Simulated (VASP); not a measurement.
# NiIr3 (I4/mmm) in VASP: further runs, part 2 of 2

VASP 6.6.1. The steps go on from the part before.

**3. Single point, PBEsol, collinear spin, ferromagnetic start (13.18 Å³/atom)**

This run uses another cell than the first one, of 13.18 Å³/atom.

INCAR

```
SYSTEM = NiIr3
PREC     = Accurate       ! precision mode
ENCUT    = 520            ! plane-wave cutoff, eV
EDIFF    = 1E-7           ! SCF threshold, eV
ISMEAR   = -1             ! smearing method
SIGMA    = 0.05           ! smearing width, eV
LREAL    = .False.        ! projectors in reciprocal space
LASPH    = .True.         ! aspherical terms in the spheres
NELM     = 150            ! most SCF steps
ALGO     = Normal         ! electronic algorithm
ISIF     = 2              ! what is computed and relaxed
LWAVE    = .False.        ! write WAVECAR
LCHARG   = .False.        ! write CHGCAR
ISPIN    = 2              ! spin polarisation
MAGMOM   = 0.6 0.6 0.6 1  ! initial moments
LORBIT   = 11             ! projections on sites
LMAXMIX  = 4              ! l up to which the mixer works
GGA      = PS             ! functional
NBANDS   = 30             ! bands
```

KPOINTS

```
regular mesh
0
Gamma
  10 10 10
  0 0 0
```

POSCAR

```
NiIr3
1.0
   -1.8683259431      1.8683259431      3.7758696235
    1.8683259431     -1.8683259431      3.7758696235
    1.8683259431      1.8683259431     -3.7758696235
Ir Ni
3 1
Direct
    0.5000000000      0.5000000000      0.0000000000
    0.2500000000      0.7500000000      0.5000000000
    0.7500000000      0.2500000000      0.5000000000
    0.0000000000      0.0000000000      0.0000000000
```

Potentials or basis: VASP PAW PBE potentials, release 64 (Ir, Ni).

On the command line:

```sh
> cat potpaw_PBE.64/Ir/POTCAR potpaw_PBE.64/Ni/POTCAR > POTCAR
> mpirun -np 1 vasp_std > vasp.out
```

OUTCAR:

```text
SYSTEM = NiIr3
   PREC = Accurate
   ENCUT = 520
   EDIFF = 1E-7
   ISMEAR = -1
   LREAL = .False.
   LASPH = .True.
   NELM = 150
   ISIF = 2
   ISPIN = 2
   LORBIT = 11
   GGA = PS

 ion  position               nearest neighbor table
   1  0.500  0.500  0.000-   4 2.64   4 2.64   4 2.64   4 2.64   3 2.66   2 2.66   3 2.66   3 2.66
                             2 2.66   2 2.66   3 2.66   2 2.66
   2  0.250  0.750  0.500-   3 2.64   3 2.64   3 2.64   3 2.64   4 2.66   1 2.66   4 2.66   1 2.66
                             4 2.66   4 2.66   1 2.66   1 2.66
   3  0.750  0.250  0.500-   2 2.64   2 2.64   2 2.64   2 2.64   4 2.66   1 2.66   4 2.66   4 2.66
                             1 2.66   1 2.66   4 2.66   1 2.66
   4  0.000  0.000  0.000-   1 2.64   1 2.64   1 2.64   1 2.64   3 2.66   2 2.66   3 2.66   2 2.66
                             3 2.66   3 2.66   2 2.66   2 2.66

  LATTYP: Found a body centered tetragonal cell.
[... 1820 lines left out ...]
 -----------------------------------------------------------------------------------
      0.00000      0.00000      3.77587        -0.000000      0.000000     -0.000000
      1.86833      0.00000      1.88793         0.000000     -0.000000     -0.000000
      0.00000      1.86833      1.88793         0.000000      0.000000      0.000000
      0.00000      0.00000      0.00000        -0.000000      0.000000     -0.000000
 -----------------------------------------------------------------------------------
    total drift:                               -0.000000      0.000000      0.000000

  FREE ENERGIE OF THE ION-ELECTRON SYSTEM (eV)
  ---------------------------------------------------
  free  energy   TOTEN  =       -35.5689283950 eV

  energy  without entropy=      -35.5269111801  energy(sigma->0) =      -35.54791979

 total charge

# of ion       s       p       d       tot
------------------------------------------
    1        0.692   0.766   6.952   8.410
    2        0.704   0.736   7.022   8.461
    3        0.704   0.736   7.022   8.461
    4        0.462   0.549   8.353   9.365
--------------------------------------------------
tot          2.561   2.787  29.348  34.696

 magnetization (x)

# of ion       s       p       d       tot
------------------------------------------
    1       -0.000  -0.000   0.000   0.000
    2       -0.000  -0.000   0.000   0.000
    3       -0.000  -0.000   0.000   0.000
    4       -0.000  -0.000   0.001   0.001
--------------------------------------------------
tot         -0.000  -0.000   0.002   0.002
```

OSZICAR:

```text
N       E                     dE             d eps       ncg     rms          rms(c)
DAV:   1     0.344049213183E+03    0.34405E+03   -0.15886E+04 12312   0.136E+03
DAV:   2    -0.180864151088E+02   -0.36214E+03   -0.33641E+03 12252   0.378E+02
DAV:   3    -0.382206872159E+02   -0.20134E+02   -0.19091E+02 13808   0.105E+02
[... 12 lines left out ...]
DAV:  16    -0.355689283746E+02   -0.58468E-05   -0.67629E-05 13724   0.715E-02    0.286E-02
DAV:  17    -0.355689259610E+02    0.24136E-05   -0.69795E-06 17922   0.441E-02    0.119E-02
DAV:  18    -0.355689277458E+02   -0.17848E-05   -0.34552E-06 16564   0.291E-02    0.676E-03
DAV:  19    -0.355689284467E+02   -0.70085E-06   -0.81439E-07 13052   0.132E-02    0.893E-03
DAV:  20    -0.355689283950E+02    0.51730E-07   -0.43112E-07 10514   0.101E-02
   1 F= -.35568928E+02 E0= -.35547920E+02  d E =-.420172E-01  mag=     0.0001
```

stdout:

```text
POSCAR found type information on POSCAR IrNi
 POSCAR found :  2 types and       4 ions
 scaLAPACK will be used
 -----------------------------------------------------------------------------
|                                                                             |
|                                                                             |
|     You enforced a specific xc type in the INCAR file but a different       |
|     I HOPE YOU KNOW WHAT YOU ARE DOING!                                     |
|                                                                             |
 -----------------------------------------------------------------------------

 LDA part: xc-table for (Slater+PW92), standard interpolation
 POSCAR, INCAR and KPOINTS ok, starting setup
 FFT: planning ... GRIDC
 FFT: planning ... GRID_SOFT
 FFT: planning ... GRID
 WAVECAR not read
 entering main loop
```

Run time: 3.9 min. Hardware: 1 thread of Intel Xeon 6975P-C (Granite Rapids), shared host; peak memory 0.41 GiB.

Results:

* Free energy: -35.5689 eV
* Pressure: 2.0 GPa
* Net moment: 0.00 μB per cell
* Valence electrons inside the program's atomic spheres: Ir 8.41, 8.46 (each value once); Ni 9.37

Caveat: the PAW data sets were made with another functional, which shifts forces and pressure a little; spin-orbit coupling is left out, which moves the levels of the heavy elements.

**4. Single point, PBEsol, collinear spin, ferromagnetic start**

This run uses another cell than the first one, of 13.45 Å³/atom.

INCAR

```
PREC = Accurate ; ENCUT = 520
EDIFF = 1E-7 ; ISMEAR = -1
SIGMA = 0.05 ; LREAL = F
LASPH = T ; NELM = 150
ALGO = Normal ; ISIF = 2
LWAVE = F ; LCHARG = T
ISPIN = 2 ; MAGMOM = 0.6 0.6 0.6 1
LORBIT = 11 ; LMAXMIX = 4
GGA = PS ; LELF = T
LVHAR = T ; NBANDS = 30
```

KPOINTS

```
Automatic mesh
0
Gamma
  10 10 10
```

POSCAR

```
NiIr3
1.0
   -1.8809501500      1.8809501500      3.8013830300
    1.8809501500     -1.8809501500      3.8013830300
    1.8809501500      1.8809501500     -3.8013830300
Ir Ni
3 1
Direct
    0.5000000000      0.5000000000      0.0000000000
    0.2500000000      0.7500000000      0.5000000000
    0.7500000000      0.2500000000      0.5000000000
    0.0000000000      0.0000000000      0.0000000000
```

On the command line:

```sh
> cat potpaw_PBE.64/Ir/POTCAR potpaw_PBE.64/Ni/POTCAR > POTCAR
> mpirun -np 1 vasp_std > vasp.out
```

It took 5.4 min on 1 thread of Intel Xeon 6975P-C (Granite Rapids), shared host; peak memory 0.42 GiB.

Results (log left out):

```yaml
Free_energy: -35.5598 eV
Pressure: -4.8 GPa
Net_moment: 0.00 μB per cell
Valence_electrons_inside_the_program's_atomic_spheres: Ir 8.34, 8.39 (each value once); Ni 9.32
```

Stress tensor (GPa, compression positive):
```
-4.67  0.00  0.00
 0.00 -4.67  0.00
 0.00  0.00 -5.05
```

Levels at points of the mesh, in eV from the Fermi level:
Spin up:
```tsv
k point	band 16	band 17	band 18	band 19	band 20	band 21
(0.00, 0.00, 0.00)	-1.04	0.24	0.77	0.98	0.98	1.79
(0.50, 0.00, 0.00)	-1.46	-1.41	-1.28	-0.47	-0.11	0.78
(0.50, 0.50, 0.00)	-0.74	-0.61	-0.48	0.06	0.32	0.93
(0.50, 0.50, 0.50)	0.17	0.19	0.38	1.17	1.17	1.30
```
Spin down:
| k point | band 16 | band 17 | band 18 | band 19 | band 20 | band 21 |
| --- | --- | --- | --- | --- | --- | --- |
| (0.00, 0.00, 0.00) | -1.04 | 0.24 | 0.77 | 0.98 | 0.98 | 1.79 |
| (0.50, 0.00, 0.00) | -1.46 | -1.41 | -1.28 | -0.47 | -0.11 | 0.78 |
| (0.50, 0.50, 0.00) | -0.74 | -0.61 | -0.48 | 0.06 | 0.32 | 0.93 |
| (0.50, 0.50, 0.50) | 0.17 | 0.19 | 0.38 | 1.17 | 1.17 | 1.30 |

Caveat: the cell stands under tension; the PAW data sets were made with another functional, which shifts forces and pressure a little; spin-orbit coupling is left out, which moves the levels of the heavy elements.

**5. Overview**

| cell | gap on the mesh (eV) | pressure (GPa) | moment (μB) |
| --- | --- | --- | --- |
| a = 4.670 Å, angles 132.2, 132.2, 70.0°, 4 atoms | none | -11.0 | 0.00 |
| a = 4.609 Å, angles 132.2, 132.2, 70.0°, 4 atoms | none | 2.0 | 0.00 |
| a = 4.640 Å, angles 132.2, 132.2, 70.0°, 4 atoms | none | -4.8 | 0.00 |

Alike in all rows: task single point; level PBEsol; potentials or basis VASP PAW PBE potentials, release 64 (Ir, Ni); spin collinear, ferromagnetic start; k mesh 10 × 10 × 10; cutoff (eV) 520; smearing fermi-dirac 0.05 eV.

Caveats: the PAW data sets were made with another functional, which shifts forces and pressure a little; spin-orbit coupling is left out, which moves the levels of the heavy elements; the cell stands under tension (at least some runs).

Total energies depend on the potentials used, so only differences within one code and one set of settings carry meaning.
